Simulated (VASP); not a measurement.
# Settings for Ge: molecular dynamics at constant energy

Ge, Fd-3m (no. 227), 24 atoms in the cell. PBE, molecular dynamics; PAW potentials Ge (PBE set). VASP 6.6.1.

Wanted: spread of the conserved energy within 1 meV/atom; rise of the mean potential energy above the start within 2 meV/atom; mean pressure within 0.5 GPa.

Ensemble: NVE; Temperature set (K): 600.

POSCAR:
```
Ge
1.0
    0.0000000000      5.6578200000      5.6578200000
    5.6578200000      0.0000000000      5.6578200000
    8.4867300000      8.4867300000      0.0000000000
Ge
24
Direct
    0.3750000000      0.3750000000      0.2500000000
    0.3750000000      0.3750000000      0.5833333333
    0.3750000000      0.3750000000      0.9166666667
    0.3750000000      0.8750000000      0.2500000000
    0.3750000000      0.8750000000      0.5833333333
    0.3750000000      0.8750000000      0.9166666667
    0.8750000000      0.3750000000      0.2500000000
    0.8750000000      0.3750000000      0.5833333333
    0.8750000000      0.3750000000      0.9166666667
    0.8750000000      0.8750000000      0.2500000000
    0.8750000000      0.8750000000      0.5833333333
    0.8750000000      0.8750000000      0.9166666667
    0.2500000000      0.2500000000      0.1666666667
    0.2500000000      0.2500000000      0.5000000000
    0.2500000000      0.2500000000      0.8333333333
    0.2500000000      0.7500000000      0.1666666667
    0.2500000000      0.7500000000      0.5000000000
    0.2500000000      0.7500000000      0.8333333333
    0.7500000000      0.2500000000      0.1666666667
    0.7500000000      0.2500000000      0.5000000000
    0.7500000000      0.2500000000      0.8333333333
    0.7500000000      0.7500000000      0.1666666667
    0.7500000000      0.7500000000      0.5000000000
    0.7500000000      0.7500000000      0.8333333333
```

The series start from Time step (fs): 3; Electronic threshold (eV): 1e-5; Cutoff (eV): 200; k mesh: 2 × 2 × 1; Precision and projection: Accurate, reciprocal space; Electronic algorithm: Normal; Extrapolation between steps: IWAVPR 12, NELMIN 4. Each series keeps the choices made before it, and each single choice may use up half of a tolerance.

## Time step (fs)

| Time step (fs) | Spread of the conserved energy (meV/atom) | Rise of the mean potential energy above the start (meV/atom) | Mean pressure (GPa) | Time (s) |
|---|---|---|---|---|
| 9 | 2.3 | 36.0 | 5.11 | 68 |
| 6 | 1.0 | 36.0 | 5.08 | 95 |
| 4.5 | 0.6 | 36.0 | 5.07 | 126 |
| 3 | 0.2 | 36.1 | 5.07 | 158 |
| 1.5 (reference) | 0.1 | 36.2 | 5.06 | 297 |

Chosen: 3, the loosest value from which every tighter one stays within half of the tolerance.

## Electronic threshold (eV)

| Electronic threshold (eV) | Spread of the conserved energy (meV/atom) | Rise of the mean potential energy above the start (meV/atom) | Mean pressure (GPa) | Time (s) |
|---|---|---|---|---|
| 0.001 | 0.2 | 36.1 | 5.07 | 138 |
| 0.0001 | 0.2 | 36.1 | 5.07 | 138 |
| 1e-5 | 0.2 | 36.1 | 5.07 | 158 |
| 1e-6 | 0.2 | 36.1 | 5.07 | 191 |
| 1e-7 (reference) | 0.2 | 36.1 | 5.07 | 209 |

Chosen: 0.001.

## Cutoff (eV)

| Cutoff (eV) | Spread of the conserved energy (meV/atom) | Rise of the mean potential energy above the start (meV/atom) | Mean pressure (GPa) | Time (s) |
|---|---|---|---|---|
| 150 | 0.2 | 36.0 | 4.51 | 127 |
| 180 | 0.2 | 36.0 | 4.93 | 145 |
| 200 | 0.2 | 36.1 | 5.07 | 138 |
| 230 | 0.2 | 36.1 | 5.14 | 170 |
| 260 | 0.2 | 36.1 | 5.15 | 199 |
| 290 (reference) | 0.2 | 36.1 | 5.14 | 218 |

Chosen: 180.

## k mesh

| k mesh | Spread of the conserved energy (meV/atom) | Rise of the mean potential energy above the start (meV/atom) | Mean pressure (GPa) | Time (s) |
|---|---|---|---|---|
| 1 × 1 × 1 | 0.2 | 26.1 | 10.87 | 102 |
| 2 × 2 × 1 | 0.2 | 36.0 | 4.93 | 145 |
| 3 × 3 × 2 | 0.2 | 36.0 | 4.62 | 299 |
| 4 × 4 × 3 (reference) | 0.2 | 36.0 | 4.57 | 606 |

Chosen: 3 × 3 × 2.

## Precision and projection

| Precision and projection | Spread of the conserved energy (meV/atom) | Rise of the mean potential energy above the start (meV/atom) | Mean pressure (GPa) | Time (s) |
|---|---|---|---|---|
| Accurate, reciprocal space | 0.2 | 36.0 | 4.62 | 299 |
| Accurate, Auto | 0.2 | 36.0 | 4.62 | 461 |
| Normal, Auto | 0.2 | 36.0 | 4.61 | 244 |
| Single, Auto | 0.2 | 36.0 | 4.61 | 350 |
| Low, On | 0.2 | 36.0 | 4.57 | 191 |

Chosen: Low, On, the fastest of those that stay within half of the tolerance.

## Electronic algorithm

| Electronic algorithm | Spread of the conserved energy (meV/atom) | Rise of the mean potential energy above the start (meV/atom) | Mean pressure (GPa) | Time (s) |
|---|---|---|---|---|
| Normal | 0.2 | 36.0 | 4.57 | 191 |
| Fast | 0.2 | 36.0 | 4.57 | 167 |
| VeryFast | 0.2 | 35.9 | 4.56 | 168 |
| All | 0.2 | 35.9 | 4.57 | 305 |

Chosen: Normal; no other choice that stays within half of the tolerance saves 30 % of the time.

## Extrapolation between steps

| Extrapolation between steps | Spread of the conserved energy (meV/atom) | Rise of the mean potential energy above the start (meV/atom) | Mean pressure (GPa) | Time (s) |
|---|---|---|---|---|
| IWAVPR 12, NELMIN 4 | 0.2 | 36.0 | 4.57 | 191 |
| NELMIN 2 | 0.2 | 36.0 | 4.57 | 155 |
| MAXMIX 40 | 0.2 | 36.0 | 4.57 | 174 |
| IWAVPR 11 | 0.4 | 35.9 | 4.57 | 187 |
| IWAVPR 0 | 0.4 | 35.9 | 4.57 | 206 |
| IWAVPR 13 | 0.2 | 36.0 | 4.57 | 182 |

Chosen: IWAVPR 12, NELMIN 4.

## All choices together

| Input | Spread of the conserved energy (meV/atom) | Rise of the mean potential energy above the start (meV/atom) | Mean pressure (GPa) | Time (s) |
|---|---|---|---|---|
| defaults with a 3 fs step (naive) | 0.2 | 27.9 | 11.18 | 24 |
| chosen settings | 0.2 | 36.0 | 4.57 | 191 |
| reference settings throughout | 0.1 | 36.1 | 4.77 | 2779 |

The tolerance is met.

## The input

INCAR:
```
GGA = PE
PREC = Low
ENCUT = 180
EDIFF = 0.001
NELMIN = 4
NELM = 60
ALGO = Normal
LREAL = On
LASPH = True
ISMEAR = 0
SIGMA = 0.05
ISYM = 0
LWAVE = False
LCHARG = False
IBRION = 0
NSW = 40
POTIM = 3.0
TEBEG = 600
MDALGO = 1
ANDERSEN_PROB = 0.0
ISIF = 2
RANDOM_SEED = 32175 0 0
KPAR = 4
```

KPOINTS:
```
Automatic mesh
0
Gamma
  3 3 2
  0 0 0
```

Commands:
```
cat potpaw_PBE.64/Ge/POTCAR > POTCAR
mpirun -np 4 vasp_std > vasp.out
```

Limits: 120 fs of 24 atoms are too short for converged averages.

The chosen input took VASP 6.6.1 191 s on 4 cores (AMD EPYC 9R45 (Zen 5)), a shared host.

## An input that fails: too few electronic steps

It runs to its end, but gives no usable result.

Changed tags against the starting input:
```
- NELMIN = 4
- NELM = 60
+ NELM = 3
```
